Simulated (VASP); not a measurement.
**VASP inputs for CaHI (strained measured structure)**

INCAR

```
GGA = PE
NBANDS = 27
NELM = 120
ENCUT = 520
NSW = 0
EDIFF = 1E-7
PREC = Accurate
SIGMA = 0.02
IBRION = -1
ISMEAR = -1
ISIF = 2
LASPH = .TRUE.
LREAL = .FALSE.
LCHARG = .FALSE.
LWAVE = .FALSE.
```

KPOINTS

```
KPOINTS created by Atomic Simulation Environment
0
Gamma
6 6 4
0 0 0
```

KPOINTS_OPT

```
special points
6
Reciprocal
0.0000000000 0.0000000000 0.0000000000 1
0.0000000000 0.5000000000 0.0000000000 1
0.5000000000 0.5000000000 0.0000000000 1
0.0000000000 0.0000000000 0.5000000000 1
0.0000000000 0.5000000000 0.5000000000 1
0.5000000000 0.5000000000 0.5000000000 1
```

POSCAR

```
Ca H  I
 1.0000000000000000
     4.0023520811999997    0.0338198751000000    0.0000000000000000
     0.0338198751000000    4.0023520811999997    0.0000000000000000
     0.0000000000000000    0.0000000000000000    8.7644650573000007
 Ca  H   I
   2   2   2
Cartesian
  0.0169099375500000  2.0011760406000003  1.2115215306399052
  2.0011760406000003  0.0169099375500000  7.5529435266600959
  0.0000000000000000  0.0000000000000000  0.0000000000000000
  2.0180859781499998  2.0180859781499998  0.0000000000000000
  0.0169099375500000  2.0011760406000003  5.9805482958230369
  2.0011760406000003  0.0169099375500000  2.7839167614769651
```

VASP ran with the recommended PBE PAW datasets (36 valence electrons in the cell).

Q: Predict the results.

A: gap between bands v and c 3.15 eV; least direct gap 3.39 eV; pressure 1.0 GPa; largest force 0.05 eV/Å.

Band v is the last that the valence electrons fill when counted band by band, and c is the next. Levels in eV from the top of v:

```csv
point,v−1,v,c,c+1
Γ,-0.50,-0.44,3.45,3.78
X,-0.46,-0.46,3.75,3.75
M,-1.47,-1.42,3.15,3.16
Z,-0.41,0.00,3.39,3.95
R,-0.46,-0.46,4.15,4.15
A,-1.50,-1.47,3.91,3.92
```

Run time: the PBE single point behind this (6 atoms in its input) took 2.9 min of wall time on one MPI rank of Intel Xeon Platinum 8488C. The command was `mpirun -np 1 vasp_std`. The host was shared with other jobs, which can slow a run.
